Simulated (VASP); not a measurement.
# From VASP inputs to the unnamed code: PNO (database structure)

INCAR

```
LCHARG = .FALSE.
LWAVE = .FALSE.
PREC = Accurate
LASPH = .TRUE.
NBANDS = 25
EDIFF = 1E-7
IBRION = -1
ISIF = 2
GGA = PE
NELM = 120
ENCUT = 520
NSW = 0
SIGMA = 0.02
ISMEAR = -1
LREAL = .FALSE.
```

KPOINTS

```
KPOINTS created by Atomic Simulation Environment
0
Gamma
6 6 8
0 0 0
```

KPOINTS_OPT

```
special points
9
Reciprocal
0.0000000000 0.0000000000 0.0000000000 1
0.0000000000 0.0000000000 -0.5000000000 1
-0.2818409196 0.2818409196 -0.5000000000 1
0.2818409196 0.7181590804 -0.5000000000 1
0.5000000000 0.5000000000 -0.5000000000 1
-0.5000000000 0.5000000000 0.0000000000 1
0.0000000000 0.5000000000 -0.5000000000 1
0.0000000000 0.5000000000 0.0000000000 1
-0.0500000000 0.0500000000 0.0000000000 1
```

POSCAR

```
P  N  O
 1.0000000000000000
     3.2771603736296910   -3.2856067556196180    0.0040575091735904
     3.2771603736296910    3.2856067556196180    0.0040575091735904
    -3.0234806234274085   -0.0000000000000000    3.4922367291664655
 P   N   O
   2   2   2
Cartesian
  2.4268951391761338 -2.3660903818037813  0.0041108025371094
  0.9151548274624300  2.3660903818037813  1.7502291671203423
  2.9252564070128066 -1.1813592648569398  0.8834068583658896
  1.4135160952991033  1.1813592648569406  2.6295252229491224
  0.6365588578652989 -2.8858369170632567  2.6158772184908412
  2.1482991695790035  2.8858369170632567  0.8697588539076074
```

VASP ran with the recommended PBE PAW datasets (32 valence electrons in the cell).

Translate these files to an unnamed-code input.



```yaml
crystal:
  lattice:
    - [3.2771603736, -3.2856067556, 0.0040575092]
    - [3.2771603736, 3.2856067556, 0.0040575092]
    - [-3.0234806234, 0.0, 3.4922367292]
  atoms:
    - { symbol: P, position: [0.7304890441, 0.0103510124, 0.0003163695] }
    - { symbol: P, position: [0.0103510124, 0.7304890441, 0.5003163695] }
    - { symbol: "N", position: [0.7421755097, 0.3826196186, 0.2516561906] }
    - { symbol: "N", position: [0.3826196186, 0.7421755097, 0.7516561906] }
    - { symbol: O, position: [0.881345876, 0.0030189392, 0.7480274399] }
    - { symbol: O, position: [0.0030189392, 0.881345876, 0.2480274399] }
kpoints:
  mp_grid: { grid: [6, 6, 8] }
  band_path:
    path:
      - [0.0, 0.0, 0.0]
      - [0.0, 0.0, -0.5]
      - [-0.2818409196, 0.2818409196, -0.5]
      - [0.2818409196, 0.7181590804, -0.5]
      - [0.5, 0.5, -0.5]
      - [-0.5, 0.5, 0.0]
      - [0.0, 0.5, -0.5]
      - [0.0, 0.5, 0.0]
      - [-0.05, 0.05, 0.0]
    npoints: 1
hamiltonian:
  xc: pbe
scf:
  occupations: { method: fermi_dirac, width: 0.02 }
  n_extra_bands: 5
output:
  forces: true
  stress: true
  eigenvalues: true
```

Other inputs would serve too.

|  | VASP | unnamed code |
| --- | --- | --- |
| gap between bands v and c | 5.14 eV | 5.17 eV |
| least direct gap | 5.65 eV | 5.69 eV |
| pressure | 4.9 GPa | 6.1 GPa |
| largest force | 0.28 eV/Å | 0.37 eV/Å |

Each program uses its own PAW datasets. VASP's cell holds 32 valence electrons and the unnamed code's 32. The unnamed code's stress includes a Pulay correction; VASP's doesn't.

Run time: the PBE single point behind this (6 atoms in its input) took 2.3 min of wall time on one MPI rank of Intel Xeon Platinum 8488C. Command: `mpirun -np 1 vasp_std`. The host was shared with other jobs, which can slow a run.
